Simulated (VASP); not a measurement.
# GdH2ClO2 in VASP: a series of runs

The runs below take GdH2ClO2 through single point, with PBEsol.

Program: VASP 6.6.1. These are calculated values, not measurements. Logs are shortened: lines on timing, memory, paths and dates and some standing lists are left out, and cuts for length are marked.

## (1) The cell of the first run

The cell holds a disordered packing, 18 atoms: a = 6.057 Å, b = 6.057 Å, c = 6.057 Å, α = 90.00°, β = 90.00°, γ = 90.00°.

## (2) Single point, PBEsol, collinear spin, ferromagnetic start

Input file INCAR:

```
SYSTEM = GdH2ClO2
ALGO = Normal
EDIFF = 1E-7
ENCUT = 520
GGA = PS
ISIF = 2
ISMEAR = 0
ISPIN = 2
LASPH = .True.
LCHARG = .False.
LMAXMIX = 6
LORBIT = 11
LREAL = Auto
LWAVE = .False.
MAGMOM = 0 0 0 7.51 7.51 7.51 0 0 0 0 0 0 0 0 0 0 0 0
NBANDS = 78
NELM = 150
PREC = Accurate
SIGMA = 0.05
```

Input file KPOINTS:

```
k-points
0
Gamma
  1 1 1
  0 0 0
```

Input file POSCAR:

```
GdH2ClO2
1.0
    6.0574671043      0.0000000000      0.0000000000
    0.0000000000      6.0574671043      0.0000000000
    0.0000000000      0.0000000000      6.0574671043
Cl Gd H O
3 3 6 6
Direct
    0.1643124290      0.6413597494      0.2080525307
    0.6618481536      0.6160194657      0.4827568014
    0.9124915225      0.1605654006      0.2409377613
    0.8847840738      0.3741231172      0.8354053276
    0.3313468582      0.2648351751      0.4453013157
    0.4252487531      0.7802600335      0.8514361571
    0.8858145276      0.8303009720      1.0333997064
    0.9493318802      0.8598240638      0.7818314099
    0.6201586861      0.5072104795      0.1613049614
    0.7123177570      0.0575947330      0.5550478131
    0.1146793981      0.8669010684      0.5077256404
    0.4708614238      0.1815663835      1.0335728764
    0.6223795532      0.1281730185      0.6708575129
    0.8388568390      0.7840066385      0.8838225053
    0.1552937019      0.9607431029      0.6349011853
    0.4058656932      0.0471964769      0.1010761728
    0.2003305119      0.4613194387      0.7054765361
    0.5700507967      0.4619485843      0.0138252346
```

Potentials or basis: VASP PAW PBE potentials, release 64 (Cl, Gd, H, O).

Started as:

```sh
$ cat potpaw_PBE.64/Cl/POTCAR potpaw_PBE.64/Gd/POTCAR potpaw_PBE.64/H/POTCAR potpaw_PBE.64/O/POTCAR > POTCAR
$ mpirun -np 1 vasp_gam > vasp.out
```

OUTCAR:

```text
SYSTEM = GdH2ClO2
   EDIFF = 1E-7
   ENCUT = 520
   GGA = PS
   ISIF = 2
   ISMEAR = 0
   ISPIN = 2
   LASPH = .True.
   LORBIT = 11
   LREAL = Auto
   NELM = 150
   PREC = Accurate

 ion  position               nearest neighbor table
   1  0.164  0.641  0.208-   6 2.81   5 2.88
   2  0.662  0.616  0.483-   6 2.83   4 2.92   5 2.93
   3  0.912  0.161  0.241-   4 2.78   5 2.89
   4  0.885  0.374  0.835-  17 2.13  18 2.26  13 2.40  14 2.52   3 2.78   2 2.92
   5  0.331  0.265  0.445-  17 2.13  13 2.38  15 2.42  16 2.51   1 2.88   3 2.89   2 2.93
   6  0.425  0.780  0.851-  16 2.22  18 2.34  15 2.36  14 2.51  17 2.52  13 2.66   1 2.81   2 2.83

   7  0.886  0.830  0.033-  14 0.99
   8  0.949  0.860  0.782-  14 1.02
   9  0.620  0.507  0.161-  18 0.98
  10  0.712  0.058  0.555-  13 0.99
  11  0.115  0.867  0.508-  15 0.99
  12  0.471  0.182  0.034-  16 0.99
  13  0.622  0.128  0.671-  10 0.99   5 2.38   4 2.40   6 2.66
  14  0.839  0.784  0.884-   7 0.99   8 1.02   6 2.51   4 2.52
  15  0.155  0.961  0.635-  11 0.99   6 2.36   5 2.42
  16  0.406  0.047  0.101-  12 0.99   6 2.22   5 2.51
  17  0.200  0.461  0.705-   5 2.13   4 2.13   6 2.52
  18  0.570  0.462  0.014-   9 0.98   4 2.26   6 2.34

  LATTYP: Found a simple cubic cell.
 ALAT       =     6.0574671043

  Lattice vectors:

 A1 = (   6.0574671043,   0.0000000000,   0.0000000000)
 A2 = (   0.0000000000,   6.0574671043,   0.0000000000)
 A3 = (   0.0000000000,   0.0000000000,   6.0574671043)

Analysis of symmetry for initial positions (statically):
=====================================================================
 Subroutine PRICEL returns:
 Original cell was already a primitive cell.

 Routine SETGRP: Setting up the symmetry group for a
 simple cubic supercell.

 Subroutine GETGRP returns: Found  1 space group operations
 (whereof  1 operations were pure point group operations)
 out of a pool of 48 trial point group operations.

The static configuration has the point symmetry C_1 .

Analysis of symmetry for dynamics (positions and initial velocities):
=====================================================================
 Subroutine PRICEL returns:
 Original cell was already a primitive cell.

 Routine SETGRP: Setting up the symmetry group for a
 simple cubic supercell.

 Subroutine GETGRP returns: Found  1 space group operations
 (whereof  1 operations were pure point group operations)
 out of a pool of 48 trial point group operations.

The dynamic configuration has the point symmetry C_1 .

Analysis of structural, dynamic, and magnetic symmetry:
=====================================================================
 Subroutine PRICEL returns:
 Original cell was already a primitive cell.

 Routine SETGRP: Setting up the symmetry group for a
 simple cubic supercell.

 Subroutine GETGRP returns: Found  1 space group operations
 (whereof  1 operations were pure point group operations)
 out of a pool of 48 trial point group operations.

The overall configuration has the point symmetry C_1 .

 Subroutine INISYM returns: Found  1 space group operations
 (whereof  1 operations are pure point group operations),
 and found     1 'primitive' translations

----------------------------------------------------------------------------------------

                                     Primitive cell

  volume of cell :     222.2661

  direct lattice vectors                    reciprocal lattice vectors
     6.057467104  0.000000000  0.000000000     0.165085502  0.000000000  0.000000000
     0.000000000  6.057467104  0.000000000     0.000000000  0.165085502  0.000000000
     0.000000000  0.000000000  6.057467104     0.000000000  0.000000000  0.165085502

  length of vectors
     6.057467104  6.057467104  6.057467104     0.165085502  0.165085502  0.165085502

  position of ions in fractional coordinates (direct lattice)
     0.164312429  0.641359749  0.208052531
     0.661848154  0.616019466  0.482756801
     0.912491522  0.160565401  0.240937761
     0.884784074  0.374123117  0.835405328
     0.331346858  0.264835175  0.445301316
     0.425248753  0.780260033  0.851436157
[... 10 lines left out ...]
     0.200330512  0.461319439  0.705476536
     0.570050797  0.461948584  0.013825235

  ion indices of the primitive-cell ions
   primitive index   ion index
                 1           1
                 2           2
                 3           3
                 4           4
                 5           5
                 6           6
[... 10 lines left out ...]
                17          17
                18          18

----------------------------------------------------------------------------------------

 KPOINTS: k-points

Automatic generation of k-mesh.
 Grid dimensions read from file:
 generate k-points for:    1    1    1

 Generating k-lattice:

  Cartesian coordinates                     Fractional coordinates (reciprocal lattice)
     0.165085502  0.000000000  0.000000000     1.000000000  0.000000000  0.000000000
     0.000000000  0.165085502  0.000000000     0.000000000  1.000000000  0.000000000
     0.000000000  0.000000000  0.165085502     0.000000000  0.000000000  1.000000000

  Length of vectors
     0.165085502  0.165085502  0.165085502

  Shift w.r.t. Gamma in fractional coordinates (k-lattice)
     0.000000000  0.000000000  0.000000000

 Subroutine IBZKPT returns following result:
 ===========================================

 Found      1 irreducible k-points:

 Following reciprocal coordinates:
            Coordinates               Weight
  0.000000  0.000000  0.000000      1.000000
   k-points           NKPTS =      1   k-points in BZ     NKDIM =      1   number of bands    NBANDS=     78
   number of dos      NEDOS =    301   number of ions     NIONS =     18
   total plane-waves  NPLWV = 110592
   dimension x,y,z NGX =    48 NGY =   48 NGZ =   48
   dimension x,y,z NGXF=    96 NGYF=   96 NGZF=   96
   ions per type =               3   3   6   6
   NGX,Y,Z   is equivalent  to a cutoff of  13.17, 13.17, 13.17 a.u.
   NGXF,Y,Z  is equivalent  to a cutoff of  26.35, 26.35, 26.35 a.u.
 SYSTEM =  GdH2ClO2
   PREC   = accura    normal or accurate (medium, high low for compatibility)
   ISTART =      0    job   : 0-new  1-cont  2-samecut
   ICHARG =      2    charge: 1-file 2-atom 10-const
   ISPIN  =      2    spin polarized calculation?
   LNONCOLLINEAR =      F non collinear calculations
   LSORBIT =      F    spin-orbit coupling
   LASPH  =      T    aspherical Exc in radial PAW
   ENCUT  =  520.0 eV  38.22 Ry    6.18 a.u.  11.26 11.26 11.26*2*pi/ulx,y,z
   NELM   =    150;   NELMIN=  2; NELMDL= -5     # of ELM steps
   EDIFF  = 0.1E-06   stopping-criterion for ELM
   LREAL  =      T    real-space projection
   EDIFFG = 0.1E-05   stopping-criterion for IOM
   NSW    =      0    number of steps for IOM
   IBRION =     -1    ionic relax: 0-MD 1-quasi-New 2-CG
   NFREE  =      0    steps in history (QN), initial steepest desc. (CG)
   ISIF   =      2    stress and relaxation
   ISYM   =      2    0-nonsym 1-usesym 2-fastsym
   POTIM  = 0.5000    time-step for ionic-motion
   TEBEG  =    0.0;   TEEND  =   0.0 temperature during run
   PSTRESS=    0.0 pullay stress
   NELECT =     117.0000    total number of electrons
   NUPDOWN=      -1.0000    fix difference up-down
   EMIN   =  10.00;   EMAX   =-10.00  energy-range for DOS
   EFERMI =   0.00;   METHOD = LEGACY
   ISMEAR =     0;   SIGMA  =   0.05  broadening in eV -4-tet -1-fermi 0-gaus
   EFERMI_NEDOS =   21; number of points for ismear=-14 and -15
   IALGO  =     38    algorithm
   IMIX   =      4    mixing-type and parameters
     AMIX     =   0.40;   BMIX     =  1.00
     AMIX_MAG =   1.60;   BMIX_MAG =  1.00
  volume/ion in A,a.u.               =      12.35        83.33
  Fermi-wavevector in a.u.,A,eV,Ry     =   1.321840  2.497916 23.772947  1.747262
  Thomas-Fermi vector in A             =   2.451565
   LORBIT       =     11    0 simple, 1 ext, 2 COOP (PROOUT), +10 PAW based schemes
   GGA     = PS    functional components
   LHFCALC =     F    Hartree Fock is set to
   AEXX    =    0.0000 exact exchange contribution
   IVDW    =     0    specifies the selected vdW correction
   LEPSILON=     F    determine dielectric tensor
   LRPA    =     F    only Hartree local field effects (RPA)
 spin polarized calculation
 Gauss-broadening in eV      SIGMA  =   0.05
  energy-cutoff  :      520.00
  volume of cell :      222.27
 maximum number of plane-waves:      3016
 NGX is ok and might be reduce to    48
   NGX = 23   NGY = 23   NGZ = 23

 number of electron     116.9999990 magnetization      20.9999944

 Free energy of the ion-electron system (eV)
  ---------------------------------------------------
  ext. energy  EPLUGINS =         0.00000000
  ---------------------------------------------------
  free energy    TOTEN  =      -127.93725220 eV

  energy without entropy =     -127.93725220  energy(sigma->0) =     -127.93725220

 E-fermi :   1.5907     XC(G=0): -10.1393

 val. band max:        1.2056894281   @ k =   0.0000   0.0000   0.0000
 cond. band min:       3.9213249813   @ k =   0.0000   0.0000   0.0000
 fundamental gap:      2.7156355532
 Fermi energy:         1.5907076432

 spin component 1

 k-point     1 :       0.0000    0.0000    0.0000
  band No.  band energies     occupation
      1     -41.7705      1.00000
      2     -41.6935      1.00000
      3     -41.4720      1.00000
      4     -19.9189      1.00000
      5     -19.6775      1.00000
      6     -19.4622      1.00000
[... 62 lines left out ...]
     69       1.2057      1.00000
     70       5.5216      0.00000
 Fermi energy:         1.5907076432

 spin component 2

 k-point     1 :       0.0000    0.0000    0.0000
  band No.  band energies     occupation
      1     -38.6866      1.00000
      2     -38.6034      1.00000
      3     -38.3736      1.00000
      4     -19.0129      1.00000
      5     -18.3656      1.00000
      6     -18.1189      1.00000
[... 62 lines left out ...]
     69       4.5047      0.00000
     70       5.8582      0.00000
 [bands above 70 left out]

------------------------ aborting loop because EDIFF is reached ----------------------------------------

  FORCE on cell =-STRESS in cart. coord.  units (eV):
  Direction    XX          YY          ZZ          XY          YZ          ZX
  --------------------------------------------------------------------------------------
  -------------------------------------------------------------------------------------
  Total        2.7631922     -1.0548417     -1.7111993     -2.6859629     -2.1566090     -1.2563567
  in kB       19.9181264     -7.6036950    -12.3349668    -19.3614283    -15.5456472     -9.0562903
  external PRESSURE =      -0.0068452 kB  Pullay stress =       0.0000000 kB

 VOLUME and BASIS-vectors are now :
 -----------------------------------------------------------------------------
  energy-cutoff  :      520.00
  volume of cell :      222.27
      direct lattice vectors                 reciprocal lattice vectors
     6.057467104  0.000000000  0.000000000     0.165085502  0.000000000  0.000000000
     0.000000000  6.057467104  0.000000000     0.000000000  0.165085502  0.000000000
     0.000000000  0.000000000  6.057467104     0.000000000  0.000000000  0.165085502

 POSITION                                       TOTAL-FORCE (eV/Angst)
 -----------------------------------------------------------------------------------
      0.99532      3.88502      1.26027        -0.005288     -0.025191      0.019695
      4.00912      3.73152      2.92428         0.000440     -0.027086     -0.028102
      5.52739      0.97262      1.45947        -0.009066      0.026477      0.011674
      5.35955      2.26624      5.06044        -0.038439     -0.023834      0.011274
      2.00712      1.60423      2.69740         0.017278     -0.014817     -0.044507
      2.57593      4.72640      5.15755         0.030067     -0.022437     -0.011398
[... 10 lines left out ...]
      1.21350      2.79443      4.27340         0.019694      0.040537      0.001906
      3.45306      2.79824      0.08375        -0.042777     -0.043917     -0.082603
 -----------------------------------------------------------------------------------
    total drift:                                0.001162     -0.004750     -0.002230

  FREE ENERGIE OF THE ION-ELECTRON SYSTEM (eV)
  ---------------------------------------------------
  free  energy   TOTEN  =      -127.9372522024 eV

  energy  without entropy=     -127.9372522024  energy(sigma->0) =     -127.93725220

 total charge

# of ion       s       p       d       f       tot
--------------------------------------------------
    1        1.580   3.557   0.000   0.000   5.137
    2        1.578   3.562   0.000   0.000   5.140
    3        1.580   3.550   0.000   0.000   5.130
    4        2.016   5.636   0.453   7.053  15.158
    5        2.017   5.629   0.436   7.046  15.127
    6        2.017   5.638   0.429   7.028  15.111
[... 10 lines left out ...]
   17        1.560   3.449   0.000   0.000   5.008
   18        1.558   3.573   0.000   0.000   5.130
--------------------------------------------------
tot         23.613  49.616   1.318  21.126  95.673

 magnetization (x)

# of ion       s       p       d       f       tot
--------------------------------------------------
    1       -0.000   0.001   0.000   0.000   0.000
    2       -0.000  -0.000   0.000   0.000  -0.001
    3       -0.000  -0.007   0.000   0.000  -0.008
    4       -0.006  -0.074   0.041   6.808   6.769
    5       -0.006  -0.075   0.042   6.812   6.773
    6       -0.007  -0.077   0.040   6.834   6.791
[... 10 lines left out ...]
   17       -0.002   0.023   0.000   0.000   0.021
   18       -0.000   0.011   0.000   0.000   0.011
--------------------------------------------------
tot         -0.021  -0.198   0.123  20.454  20.359
```

It took 7.1 min on 1 thread of AMD EPYC 7R13, shared host; peak memory 0.43 GiB.

What came out:

```
Free energy                                           : -127.9373 eV
Pressure                                              : 0.0 GPa
Largest force                                         : 0.152 eV/Å
Net moment                                            : 21.00 μB per cell
Site moments                                          : Cl +0.00, -0.00, -0.01; Gd +6.77, +6.79 (each value once); H +0.00; O -0.01, -0.00, +0.01, +0.02 (each value once) μB
Valence electrons inside the program's atomic spheres : Cl 5.14, 5.13 (each value once); Gd 15.16, 15.13, 15.11; H 0.70, 0.66, 0.73, 0.72, 0.71 (each value once); O 5.10, 5.21, 5.09, 5.01, 5.13 (each value once)
```

Forces on the atoms (eV/Å):
```
Cl  -0.005 -0.025  0.020
Cl   0.000 -0.027 -0.028
Cl  -0.009  0.026  0.012
Gd  -0.038 -0.024  0.011
Gd   0.017 -0.015 -0.045
Gd   0.030 -0.022 -0.011
H    0.026  0.025  0.114
H    0.067  0.034 -0.069
H    0.047  0.035  0.140
H    0.074 -0.064 -0.091
H   -0.032 -0.072 -0.104
H    0.053  0.114 -0.059
O   -0.069  0.063  0.070
O   -0.089 -0.052 -0.052
O   -0.005  0.068  0.094
O   -0.043 -0.060  0.079
O    0.020  0.041  0.002
O   -0.043 -0.044 -0.083
```

Stress tensor (GPa, compression positive):
```
 1.99 -1.94 -0.91
-1.94 -0.76 -1.55
-0.91 -1.55 -1.23
```

Caveat: the k points lie up to 1.04 Å⁻¹ apart, too coarse for converged energies, forces and pressures; the PAW data sets were made with another functional, which shifts forces and pressure a little; spin-orbit coupling is left out, which moves the levels of the heavy elements; semilocal functionals describe open f shells poorly, which spoils levels, moments and volumes. The state reached can hang on the start; a lower one may exist.

## (3) Single point, PBEsol, collinear spin, ferromagnetic start

This run uses another cell than the first one, of 12.69 Å³/atom.

Input file INCAR:

```
SYSTEM = GdH2ClO2
ALGO = Normal
EDIFF = 1E-7
ENCUT = 520
GGA = PS
ISIF = 2
ISMEAR = 0
ISPIN = 2
LASPH = .TRUE.
LCHARG = .TRUE.
LELF = .TRUE.
LMAXMIX = 6
LORBIT = 11
LREAL = Auto
LVHAR = .TRUE.
LWAVE = .FALSE.
MAGMOM = 0 0 0 7.51 7.51 7.51 0 0 0 0 0 0 0 0 0 0 0 0
NBANDS = 78
NELM = 150
PREC = Accurate
SIGMA = 0.1
```

Input file KPOINTS:

```
k-points
0
G
  1 1 1
  0 0 0
```

Input file POSCAR:

```
GdH2ClO2
1.0
    6.1128996453      0.0000000000      0.0000000000
    0.0000000000      6.1128996453      0.0000000000
    0.0000000000      0.0000000000      6.1128996453
Cl Gd H O
3 3 6 6
Direct
    0.0275932879      0.5861856415      0.3928024570
    0.5284228742      0.7907860885      0.5463268160
    0.6740015768     -0.0734803491      0.1492511006
    0.9577469515      0.3271997114      0.8639706696
    0.3303553333      0.2441774095      0.3539905978
    0.4183129363      0.7420012209      0.9380235785
    0.0473667190      0.9597851004      1.0246430276
    0.0189170454      0.8288860106      0.7914875559
    0.5873708401      0.5658502839      0.3117206417
    0.6385189070      0.0807037623      0.5333596475
    1.0421216394     -0.0701406902      0.5390420572
    0.4826331481      0.3643977702      0.6549544786
    0.6460508481      0.2102308355      0.6213028547
    0.0516779300      0.8179609171      0.9564565655
    0.1372563020     -0.0218156698      0.6473459781
    0.1675088844      0.1918073366      0.0775716972
    0.2745124405      0.3562615332      0.6759088550
    0.5663318884      0.5071136743      0.1542359690
```

Potentials or basis: VASP PAW PBE potentials, release 64 (Cl, Gd, H, O).

Started as:

```sh
$ cat potpaw_PBE.64/Cl/POTCAR potpaw_PBE.64/Gd/POTCAR potpaw_PBE.64/H/POTCAR potpaw_PBE.64/O/POTCAR > POTCAR
$ mpirun -np 1 vasp_gam > vasp.out
```

It took 8 min on 1 thread of AMD EPYC 7R13, shared host; peak memory 0.43 GiB.

It converged, with:

```
Free energy                                           : -119.9458 eV
Pressure                                              : 8.4 GPa
Largest force                                         : 5.134 eV/Å
Net moment                                            : 21.00 μB per cell
Site moments                                          : Cl +0.00, -0.01 (each value once); Gd +6.77, +6.75 (each value once); H +0.00, -0.00 (each value once); O +0.00, -0.00, +0.01, +0.02 (each value once) μB
Valence electrons inside the program's atomic spheres : Cl 5.11, 5.18 (each value once); Gd 15.18, 15.30, 15.29; H 0.76, 0.66, 0.64, 0.78, 0.84, 0.47; O 5.12, 5.25, 5.14, 5.08, 5.01 (each value once)
```

Forces on the atoms (eV/Å):
```
Cl  -0.334 -0.477 -0.662
Cl   0.078 -2.071  0.289
Cl   1.710  3.445  0.386
Gd   0.316  0.152 -2.186
Gd   1.012  0.332  1.323
Gd  -2.590 -0.498 -1.768
H    0.176  1.311  0.711
H    0.920  1.345  0.578
H    0.584  0.045 -1.438
H    0.431 -1.006 -0.148
H   -1.613 -1.207 -2.418
H   -2.012 -1.964  0.920
O    1.676  3.329  1.506
O   -0.637 -5.076  0.429
O    0.520  2.875  0.177
O   -1.274 -1.263 -0.854
O    2.009  2.407  2.038
O   -0.973 -1.678  1.117
```

Stress tensor (GPa, compression positive):
```
 3.65  2.91  4.89
 2.91 10.92 -0.04
 4.89 -0.04 10.73
```

Levels at points of the mesh, in eV from the Fermi level:
Spin up:
| k point | band 65 | band 66 | band 67 | band 68 | band 69 | band 70 | band 71 | band 72 | band 73 | band 74 |
| --- | --- | --- | --- | --- | --- | --- | --- | --- | --- | --- |
| (0.00, 0.00, 0.00) | -1.75 | -1.53 | -1.10 | -1.06 | -0.47 | 2.09 | 2.56 | 3.30 | 3.62 | 3.77 |
Spin down:
```csv
k point,band 45,band 46,band 47,band 48,band 49,band 50,band 51,band 52
"(0.00, 0.00, 0.00)",-1.58,-1.20,-1.11,-0.55,1.10,1.11,1.14,1.18
```

Caveat: the k points lie up to 1.03 Å⁻¹ apart, too coarse for converged energies, forces and pressures; the PAW data sets were made with another functional, which shifts forces and pressure a little; spin-orbit coupling is left out, which moves the levels of the heavy elements; semilocal functionals describe open f shells poorly, which spoils levels, moments and volumes. The state reached can hang on the start; a lower one may exist.

(Part 1 of 2 ends here.)
